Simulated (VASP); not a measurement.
# BaPtO3 (P1) in VASP: single point with PBEsol

Aim: the single point of BaPtO3 with PBEsol.

Program: VASP 6.6.1. These are calculated values, not measurements. Logs are shortened: lines on timing, memory, paths and dates and some standing lists are left out, and cuts for length are marked.

## 1. The cell of the first run

The typed cell holds 5 atoms: a = 4.161 Å, b = 4.163 Å, c = 4.079 Å, α = 91.54°, β = 89.84°, γ = 88.21°.

## 2. Single point, PBEsol

Input file INCAR:

```
SYSTEM = BaPtO3
ALGO = Normal
EDIFF = 1E-6
ENCUT = 700
GGA = PS
GGA_COMPAT = .FALSE.
ISIF = 2
ISMEAR = 0
LASPH = .TRUE.
LCHARG = .FALSE.
LREAL = .FALSE.
LWAVE = .FALSE.
NBANDS = 31
NELM = 120
PREC = Accurate
SIGMA = 0.15
```

Input file KPOINTS:

```
k-points
0
G
  4 4 4
  0 0 0
```

Input file POSCAR:

```
BaPtO3
1.0
    4.1607715934      0.0649078205      0.0063204992
    0.0649078205      4.1625645718     -0.0552818305
    0.0063204992     -0.0552818305      4.0789456697
Ba Pt O
1 1 3
Direct
    0.0053600000      0.0159100000      0.0123800000
    0.5127600000      0.4963800000      0.5014100000
    0.4944400000      0.4849800000      0.0550700000
    0.5707400000      0.9975600000      0.5097900000
    0.0142700000      0.5044900000      0.4994400000
```

Potentials or basis: VASP PAW PBE potentials, release 64 (Ba_sv, Pt_sv_GW, O).

Run with:

```console
$ cat potpaw_PBE.64/Ba_sv/POTCAR potpaw_PBE.64/Pt_sv_GW/POTCAR potpaw_PBE.64/O/POTCAR > POTCAR
$ mpirun -np 1 vasp_std > vasp.out
```

OUTCAR:

```text
SYSTEM = BaPtO3
   EDIFF = 1E-6
   ENCUT = 700
   GGA = PS
   ISIF = 2
   ISMEAR = 0
   LASPH = .TRUE.
   LREAL = .FALSE.
   NELM = 120
   PREC = Accurate

 ion  position               nearest neighbor table
   1  0.005  0.016  0.012-   4 2.72   4 2.74   5 2.81   3 2.84   3 2.87   5 2.94   5 2.95   5 2.96
                             3 2.97   4 3.11   4 3.11   3 3.12   2 3.42   2 3.54   2 3.54   2 3.60
   2  0.513  0.496  0.501-   3 1.82   5 2.07   4 2.08   5 2.09   4 2.11   3 2.26   1 3.42   1 3.54
                             1 3.54   1 3.60   1 3.62   1 3.64   1 3.64   1 3.65
   3  0.494  0.485  0.055-   2 1.82   2 2.26   1 2.84   1 2.87   1 2.97   1 3.12
   4  0.571  0.998  0.510-   2 2.08   2 2.11   1 2.72   1 2.74   1 3.11   1 3.11
   5  0.014  0.504  0.499-   2 2.07   2 2.09   1 2.81   1 2.94   1 2.95   1 2.96

  LATTYP: Found a triclinic cell.
 ALAT       =     7.1803740234
 B/A-ratio  =     0.5795356382
 C/A-ratio  =     0.5681215424
 COS(alpha) =     0.0028565691
 COS(beta)  =     0.5542366118
 COS(gamma) =     0.5992277284

  Lattice vectors:

 A1 = (  -4.2319999131,  -4.1721905618,  -4.0299843384)
 A2 = (  -4.1607715934,  -0.0649078205,  -0.0063204992)
 A3 = (  -0.0063204992,   0.0552818305,  -4.0789456697)

Analysis of symmetry for initial positions (statically):
=====================================================================
 Subroutine PRICEL returns:
 Original cell was already a primitive cell.

 Routine SETGRP: Setting up the symmetry group for a
 triclinic supercell.

 Subroutine GETGRP returns: Found  1 space group operations
 (whereof  1 operations were pure point group operations)
 out of a pool of  2 trial point group operations.

The static configuration has the point symmetry C_1 .

Analysis of symmetry for dynamics (positions and initial velocities):
=====================================================================
 Subroutine PRICEL returns:
 Original cell was already a primitive cell.

 Routine SETGRP: Setting up the symmetry group for a
 triclinic supercell.

 Subroutine GETGRP returns: Found  1 space group operations
 (whereof  1 operations were pure point group operations)
 out of a pool of  2 trial point group operations.

The dynamic configuration has the point symmetry C_1 .

 Subroutine INISYM returns: Found  1 space group operations
 (whereof  1 operations are pure point group operations),
 and found     1 'primitive' translations

----------------------------------------------------------------------------------------

                                     Primitive cell

  volume of cell :      70.6151

  direct lattice vectors                    reciprocal lattice vectors
     4.160771593  0.064907821  0.006320499     0.240399246 -0.003754223 -0.000423390
     0.064907821  4.162564572 -0.055281830    -0.003754223  0.240338390  0.003263116
     0.006320499 -0.055281830  4.078945670    -0.000423390  0.003263116  0.245206273

  length of vectors
     4.161282642  4.163437633  4.079325165     0.240428931  0.240389858  0.245228350

  position of ions in fractional coordinates (direct lattice)
     0.005360000  0.015910000  0.012380000
     0.512760000  0.496380000  0.501410000
     0.494440000  0.484980000  0.055070000
     0.570740000  0.997560000  0.509790000
     0.014270000  0.504490000  0.499440000

  ion indices of the primitive-cell ions
   primitive index   ion index
                 1           1
                 2           2
                 3           3
                 4           4
                 5           5

----------------------------------------------------------------------------------------

 KPOINTS: k-points

Automatic generation of k-mesh.
 Grid dimensions read from file:
 generate k-points for:    4    4    4

 Generating k-lattice:

  Cartesian coordinates                     Fractional coordinates (reciprocal lattice)
     0.060099812 -0.000938556 -0.000105847     0.250000000 -0.000000000 -0.000000000
    -0.000938556  0.060084598  0.000815779     0.000000000  0.250000000  0.000000000
    -0.000105847  0.000815779  0.061301568    -0.000000000  0.000000000  0.250000000

  Length of vectors
     0.060107233  0.060097465  0.061307088

  Shift w.r.t. Gamma in fractional coordinates (k-lattice)
     0.000000000  0.000000000  0.000000000

 Subroutine IBZKPT returns following result:
 ===========================================

 Found     36 irreducible k-points:

 Following reciprocal coordinates:
            Coordinates               Weight
  0.000000  0.000000  0.000000      1.000000
  0.250000  0.000000 -0.000000      2.000000
  0.500000  0.000000 -0.000000      1.000000
 -0.000000  0.250000 -0.000000      2.000000
  0.250000  0.250000  0.000000      2.000000
  0.500000  0.250000  0.000000      2.000000
[... 16 lines left out ...]
  0.000000 -0.250000  0.250000      2.000000
  0.250000 -0.250000  0.250000      2.000000
 [... further k-points ...]
   k-points           NKPTS =     36   k-points in BZ     NKDIM =     36   number of bands    NBANDS=     31
   number of dos      NEDOS =    301   number of ions     NIONS =      5
   total plane-waves  NPLWV =  46656
   dimension x,y,z NGX =    36 NGY =   36 NGZ =   36
   dimension x,y,z NGXF=    72 NGYF=   72 NGZF=   72
   ions per type =               1   1   3
   NGX,Y,Z   is equivalent  to a cutoff of  14.38, 14.37, 14.67 a.u.
   NGXF,Y,Z  is equivalent  to a cutoff of  28.76, 28.75, 29.34 a.u.
 SYSTEM =  BaPtO3
   PREC   = accura    normal or accurate (medium, high low for compatibility)
   ISTART =      0    job   : 0-new  1-cont  2-samecut
   ICHARG =      2    charge: 1-file 2-atom 10-const
   ISPIN  =      1    spin polarized calculation?
   LNONCOLLINEAR =      F non collinear calculations
   LSORBIT =      F    spin-orbit coupling
   LASPH  =      T    aspherical Exc in radial PAW
   ENCUT  =  700.0 eV  51.45 Ry    7.17 a.u.   8.98  8.98  8.80*2*pi/ulx,y,z
   NELM   =    120;   NELMIN=  2; NELMDL= -5     # of ELM steps
   EDIFF  = 0.1E-05   stopping-criterion for ELM
   LREAL  =      F    real-space projection
   EDIFFG = 0.1E-04   stopping-criterion for IOM
   NSW    =      0    number of steps for IOM
   IBRION =     -1    ionic relax: 0-MD 1-quasi-New 2-CG
   NFREE  =      0    steps in history (QN), initial steepest desc. (CG)
   ISIF   =      2    stress and relaxation
   ISYM   =      2    0-nonsym 1-usesym 2-fastsym
   POTIM  = 0.5000    time-step for ionic-motion
   TEBEG  =    0.0;   TEEND  =   0.0 temperature during run
   PSTRESS=    0.0 pullay stress
   NELECT =      46.0000    total number of electrons
   NUPDOWN=      -1.0000    fix difference up-down
   EMIN   =  10.00;   EMAX   =-10.00  energy-range for DOS
   EFERMI =   0.00;   METHOD = LEGACY
   ISMEAR =     0;   SIGMA  =   0.15  broadening in eV -4-tet -1-fermi 0-gaus
   EFERMI_NEDOS =   21; number of points for ismear=-14 and -15
   IALGO  =     38    algorithm
   IMIX   =      4    mixing-type and parameters
     AMIX     =   0.40;   BMIX     =  1.00
     AMIX_MAG =   1.60;   BMIX_MAG =  1.00
  volume/ion in A,a.u.               =      14.12        95.31
  Fermi-wavevector in a.u.,A,eV,Ry     =   1.419150  2.681804 27.401944  2.013986
  Thomas-Fermi vector in A             =   2.540201
   LORBIT       =      0    0 simple, 1 ext, 2 COOP (PROOUT), +10 PAW based schemes
   GGA     = PS    functional components
   LHFCALC =     F    Hartree Fock is set to
   AEXX    =    0.0000 exact exchange contribution
   IVDW    =     0    specifies the selected vdW correction
   LEPSILON=     F    determine dielectric tensor
   LRPA    =     F    only Hartree local field effects (RPA)
 non-spin polarized calculation
 Gauss-broadening in eV      SIGMA  =   0.15
  energy-cutoff  :      700.00
  volume of cell :       70.62
 maximum number of plane-waves:      2992
   NGX = 17   NGY = 17   NGZ = 17

 number of electron      45.9999998 magnetization

 Free energy of the ion-electron system (eV)
  ---------------------------------------------------
  ext. energy  EPLUGINS =         0.00000000
  ---------------------------------------------------
  free energy    TOTEN  =       -31.24272179 eV

  energy without entropy =      -31.17921718  energy(sigma->0) =      -31.21096948

 E-fermi :   4.1282     XC(G=0): -11.4278

 val. band max:        4.1117880674   @ k =  -0.0000  -0.0000   0.5000
 cond. band min:       4.1291276646   @ k =   0.5000  -0.2500   0.2500
 fundamental gap:      0.0173395972
 Fermi energy:         4.1281803241

 k-point     1 :       0.0000    0.0000    0.0000
  band No.  band energies     occupation
      1     -95.4846      2.00000
      2     -49.8101      2.00000
      3     -49.4315      2.00000
      4     -49.3869      2.00000
      5     -21.6452      2.00000
      6     -14.4643      2.00000
[... 23 lines left out ...]
     30      11.3694      0.00000
     31      11.5058      0.00000

 k-point     2 :       0.2500    0.0000   -0.0000
  band No.  band energies     occupation
      1     -95.4846      2.00000
      2     -49.8100      2.00000
      3     -49.4317      2.00000
      4     -49.3879      2.00000
      5     -21.6079      2.00000
      6     -14.5106      2.00000
[... 23 lines left out ...]
     30      11.6749      0.00000
     31      11.9435      0.00000

 k-point     3 :       0.5000    0.0000   -0.0000
  band No.  band energies     occupation
      1     -95.4845      2.00000
      2     -49.8100      2.00000
      3     -49.4318      2.00000
      4     -49.3890      2.00000
      5     -21.5698      2.00000
      6     -14.5750      2.00000
[... 23 lines left out ...]
     30      11.9514      0.00000
     31      12.5000      0.00000

 k-point     4 :      -0.0000    0.2500   -0.0000
  band No.  band energies     occupation
      1     -95.4846      2.00000
      2     -49.8100      2.00000
      3     -49.4326      2.00000
      4     -49.3870      2.00000
      5     -21.6082      2.00000
      6     -14.5151      2.00000
[... 635 lines left out ...]
     30      12.4531      0.00000
     31      13.4119      0.00000

 k-point    23 :       0.0000   -0.2500    0.2500
  band No.  band energies     occupation
      1     -95.4845      2.00000
      2     -49.8117      2.00000
      3     -49.4325      2.00000
      4     -49.3869      2.00000
      5     -21.5712      2.00000
      6     -14.2421      2.00000
[... 23 lines left out ...]
     30      11.8856      0.00000
     31      12.1447      0.00000

 k-point    24 :       0.2500   -0.2500    0.2500
  band No.  band energies     occupation
      1     -95.4845      2.00000
      2     -49.8117      2.00000
      3     -49.4326      2.00000
      4     -49.3879      2.00000
      5     -21.5422      2.00000
      6     -14.2188      2.00000
[... 23 lines left out ...]
     30      11.9719      0.00000
     31      12.6558      0.00000

 [... further k-points ...]

------------------------ aborting loop because EDIFF is reached ----------------------------------------

  FORCE on cell =-STRESS in cart. coord.  units (eV):
  Direction    XX          YY          ZZ          XY          YZ          ZX
  --------------------------------------------------------------------------------------
  -------------------------------------------------------------------------------------
  Total       -1.0201886     -2.4975765      1.6692226     -0.8022257      0.7423998     -0.0018620
  in kB      -23.1469307    -56.6671992     37.8727824    -18.2015978     16.8442163     -0.0422460
  external PRESSURE =     -13.9804492 kB  Pullay stress =       0.0000000 kB

 VOLUME and BASIS-vectors are now :
 -----------------------------------------------------------------------------
  energy-cutoff  :      700.00
  volume of cell :       70.62
      direct lattice vectors                 reciprocal lattice vectors
     4.160771593  0.064907821  0.006320499     0.240399246 -0.003754223 -0.000423390
     0.064907821  4.162564572 -0.055281830    -0.003754223  0.240338390  0.003263116
     0.006320499 -0.055281830  4.078945670    -0.000423390  0.003263116  0.245206273

 POSITION                                       TOTAL-FORCE (eV/Angst)
 -----------------------------------------------------------------------------------
      0.02341      0.06589      0.04965         0.270431     -0.284007     -0.106806
      2.16887      2.07178      2.02102         0.320478      0.347243      3.649829
      2.08908      2.04781      0.20094        -0.086076     -0.001120     -4.019990
      2.44269      4.16127      2.02787        -0.454508     -0.001450      0.157487
      0.09528      2.07329      2.00939        -0.050325     -0.060666      0.319481
 -----------------------------------------------------------------------------------
    total drift:                               -0.000105     -0.000020     -0.000670

  FREE ENERGIE OF THE ION-ELECTRON SYSTEM (eV)
  ---------------------------------------------------
  free  energy   TOTEN  =       -31.2427217919 eV

  energy  without entropy=      -31.1792171758  energy(sigma->0) =      -31.21096948
```

It took 93 s on 1 thread of Intel Xeon Platinum 8259CL at 2.50GHz (Skylake/Cascade Lake), shared host; peak memory 0.3 GiB.

Results:

- Free energy: -31.2427 eV
- Pressure: -1.4 GPa
- Largest force: 4.021 eV/Å
- Band gap on the k mesh: zero (bands 23 and 24 overlap by 1.16 eV)

Forces on the atoms (eV/Å):
```
Ba   0.270 -0.284 -0.107
Pt   0.320  0.347  3.650
O   -0.086 -0.001 -4.020
O   -0.455 -0.001  0.157
O   -0.050 -0.061  0.319
```

Caveat: the k points lie up to 0.39 Å⁻¹ apart, too coarse for converged energies and pressures of a metal; the PAW data sets were made with another functional, which shifts forces and pressure a little; spin-orbit coupling is left out, which moves the levels of the heavy elements.
